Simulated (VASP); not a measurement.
# BW2 (I4/mcm) in VASP: notebook, part 2 of 2

VASP 6.6.1.

## (5) Single point, PBEsol (12.50 Å³/atom)

This run uses another cell than the first one, of 12.50 Å³/atom.

INCAR

```
SYSTEM = BW2
ALGO = Fast ; EDIFF = 1E-6
ENCUT = 520 ; GGA = PS
ISIF = 2 ; ISMEAR = 0
LASPH = .True. ; LCHARG = .True.
LELF = .True. ; LREAL = .False.
LVHAR = .True. ; LWAVE = .False.
NBANDS = 40 ; NELM = 100
PREC = Accurate ; SIGMA = 0.1
```

KPOINTS

```
k-points
0
Gamma
  10 10 10
  0 0 0
```

POSCAR

```
BW2
1.0
   -2.7955674011      2.7955674011      2.3988063703
    2.7955674011     -2.7955674011      2.3988063703
    2.7955674011      2.7955674011     -2.3988063703
B W
2 4
Direct
    0.2500000000      0.2500000000      0.0000000000
    0.7500000000      0.7500000000      0.0000000000
    0.6701535141      0.1701535141      0.8403070281
    0.1701535141      0.3298464859      0.5000000000
    0.3298464859      0.8298464859      0.1596929719
    0.8298464859      0.6701535141      0.5000000000
```

Potentials or basis: VASP PAW PBE potentials, release 64 (B, W_sv).

Started as:

```sh
cat potpaw_PBE.64/B/POTCAR potpaw_PBE.64/W_sv/POTCAR > POTCAR
mpirun -np 1 vasp_std > vasp.out
```

OUTCAR:

```text
SYSTEM = BW2
   EDIFF = 1E-6
   ENCUT = 520
   GGA = PS
   ISIF = 2
   ISMEAR = 0
   LASPH = .True.
   LREAL = .False.
   NELM = 100
   PREC = Accurate

 ion  position               nearest neighbor table
   1  0.250  0.250  0.000-   5 2.40   3 2.40   4 2.40   4 2.40   6 2.40   6 2.40   5 2.40   3 2.40

   2  0.750  0.750  0.000-   5 2.40   3 2.40   6 2.40   6 2.40   4 2.40   4 2.40   3 2.40   5 2.40

   3  0.670  0.170  0.840-   1 2.40   2 2.40   1 2.40   2 2.40   5 2.69   5 2.71   5 2.71   6 2.93
                             4 2.93   4 2.93   6 2.93   6 3.06   4 3.06   4 3.06   6 3.06
   4  0.170  0.330  0.500-   2 2.40   1 2.40   1 2.40   2 2.40   6 2.69   6 2.71   6 2.71   3 2.93
                             5 2.93   5 2.93   3 2.93   3 3.06   5 3.06   3 3.06   5 3.06
   5  0.330  0.830  0.160-   1 2.40   2 2.40   1 2.40   2 2.40   3 2.69   3 2.71   3 2.71   6 2.93
                             4 2.93   6 2.93   4 2.93   4 3.06   6 3.06   6 3.06   4 3.06
   6  0.830  0.670  0.500-   1 2.40   2 2.40   2 2.40   1 2.40   4 2.69   4 2.71   4 2.71   5 2.93
                             3 2.93   3 2.93   5 2.93   5 3.06   3 3.06   3 3.06   5 3.06

  LATTYP: Found a body centered tetragonal cell.
 ALAT       =     5.5911348022
 C/A-ratio  =     0.8580749544

  Lattice vectors:

 A1 = (  -2.7955674011,   2.7955674011,   2.3988063703)
 A2 = (   2.7955674011,  -2.7955674011,   2.3988063703)
 A3 = (   2.7955674011,   2.7955674011,  -2.3988063703)

Analysis of symmetry for initial positions (statically):
=====================================================================
 Subroutine PRICEL returns:
 Original cell was already a primitive cell.

 Routine SETGRP: Setting up the symmetry group for a
 body centered tetragonal supercell.

 Subroutine GETGRP returns: Found 16 space group operations
 (whereof  8 operations were pure point group operations)
 out of a pool of 16 trial point group operations.

The static configuration has the point symmetry C_4h.
 The point group associated with its full space group is D_4h.

Analysis of symmetry for dynamics (positions and initial velocities):
[... 145 lines left out ...]
   GGA     = PS    functional components
   LHFCALC =     F    Hartree Fock is set to
   AEXX    =    0.0000 exact exchange contribution
   IVDW    =     0    specifies the selected vdW correction
   LEPSILON=     F    determine dielectric tensor
   LRPA    =     F    only Hartree local field effects (RPA)
 non-spin polarized calculation
 RMM-DIIS sequential band-by-band and
 Gauss-broadening in eV      SIGMA  =   0.10
  energy-cutoff  :      520.00
  volume of cell :       74.99
 maximum number of plane-waves:      2041
 NGX is ok and might be reduce to    36
   NGX = 17   NGY = 17   NGZ = 17

 number of electron      62.0000001 magnetization

 Free energy of the ion-electron system (eV)
  ---------------------------------------------------
  ext. energy  EPLUGINS =         0.00000000
  ---------------------------------------------------
  free energy    TOTEN  =       -71.03482380 eV

  energy without entropy =      -71.01637794  energy(sigma->0) =      -71.02560087

 E-fermi :  11.0839     XC(G=0): -13.6667

 val. band max:       11.0811984528   @ k =  -0.2000  -0.3000   0.2000
 cond. band min:      11.0841089624   @ k =  -0.1000   0.1000   0.1000
 fundamental gap:      0.0029105096
 Fermi energy:        11.0838970765

 k-point     1 :       0.0000    0.0000    0.0000
  band No.  band energies     occupation
      1     -63.0907      2.00000
      2     -63.0127      2.00000
      3     -62.9471      2.00000
      4     -62.9471      2.00000
      5     -27.6184      2.00000
      6     -27.6005      2.00000
[... 1021 lines left out ...]
     39      14.8638      0.00000
     40      15.4532      0.00000

 [... further k-points ...]

------------------------ aborting loop because EDIFF is reached ----------------------------------------

  FORCE on cell =-STRESS in cart. coord.  units (eV):
  Direction    XX          YY          ZZ          XY          YZ          ZX
  --------------------------------------------------------------------------------------
  -------------------------------------------------------------------------------------
  Total       -4.2427487     -4.2427487     -4.2571093      0.0000000     -0.0000000      0.0000000
  in kB      -90.6489478    -90.6489478    -90.9557713      0.0000000     -0.0000000      0.0000000
  external PRESSURE =     -90.7512223 kB  Pullay stress =       0.0000000 kB

 VOLUME and BASIS-vectors are now :
 -----------------------------------------------------------------------------
  energy-cutoff  :      520.00
  volume of cell :       74.99
      direct lattice vectors                 reciprocal lattice vectors
    -2.795567401  2.795567401  2.398806370     0.000000000  0.178854568  0.208436999
     2.795567401 -2.795567401  2.398806370     0.178854568  0.000000000  0.208436999
     2.795567401  2.795567401 -2.398806370     0.178854568  0.178854568  0.000000000

 POSITION                                       TOTAL-FORCE (eV/Angst)
 -----------------------------------------------------------------------------------
      0.00000      0.00000      1.19940        -0.000000     -0.000000      0.000000
      0.00000      0.00000      3.59821         0.000000     -0.000000      0.000000
      0.95135      3.74692      0.00000        -0.000402     -0.000402     -0.000000
      1.84422      0.95135      0.00000         0.000402     -0.000402     -0.000000
      1.84422     -0.95135      2.39881         0.000402      0.000402      0.000000
      0.95135      1.84422      2.39881        -0.000402      0.000402     -0.000000
 -----------------------------------------------------------------------------------
    total drift:                               -0.000000      0.000000      0.000000

  FREE ENERGIE OF THE ION-ELECTRON SYSTEM (eV)
  ---------------------------------------------------
  free  energy   TOTEN  =       -71.0348238013 eV

  energy  without entropy=      -71.0163779449  energy(sigma->0) =      -71.02560087
```

Wall time 8 min (1 thread of Intel Xeon 8259CL, shared host); peak memory 0.37 GiB.

What came out:

```
Free energy            : -71.0348 eV
Pressure               : -9.1 GPa
Band gap on the k mesh : zero (bands 31 and 32 overlap by 0.89 eV)
```

Caveat: the cell stands under tension; the PAW data sets were made with another functional, which shifts forces and pressure a little; spin-orbit coupling is left out, which moves the levels of the heavy elements.

## (6) Summary

```tsv
cell	further INCAR settings	gap on the mesh (eV)	pressure (GPa)
a = 4.485 Å, angles 105.6, 105.6, 117.5°, 6 atoms, atomic positions A	ALGO = Fast; EDIFF = 1e-07; NBANDS = 40	none	25.5
a = 4.533 Å, angles 105.6, 105.6, 117.5°, 6 atoms, atomic positions B	ALGO = Fast; EDIFF = 1e-06; NBANDS = 40	none	12.2
a = 4.579 Å, angles 105.6, 105.6, 117.5°, 6 atoms, atomic positions C	ALGO = Fast; EDIFF = 1e-06; NBANDS = 40	none	0.7
a = 4.624 Å, angles 105.6, 105.6, 117.5°, 6 atoms, atomic positions D	ALGO = Fast; EDIFF = 1e-06; NBANDS = 40	none	-9.1
```

Alike in all rows: task single point; level PBEsol; potentials or basis VASP PAW PBE potentials, release 64 (B, W_sv); no spin polarisation; k mesh 10 × 10 × 10; cutoff (eV) 520; smearing gaussian 0.1 eV.

Caveats: the PAW data sets were made with another functional, which shifts forces and pressure a little; spin-orbit coupling is left out, which moves the levels of the heavy elements; the cell stands under pressure (at least some runs); the cell stands under tension (at least some runs).

Total energies depend on the potentials used, so only differences within one code and one set of settings carry meaning.
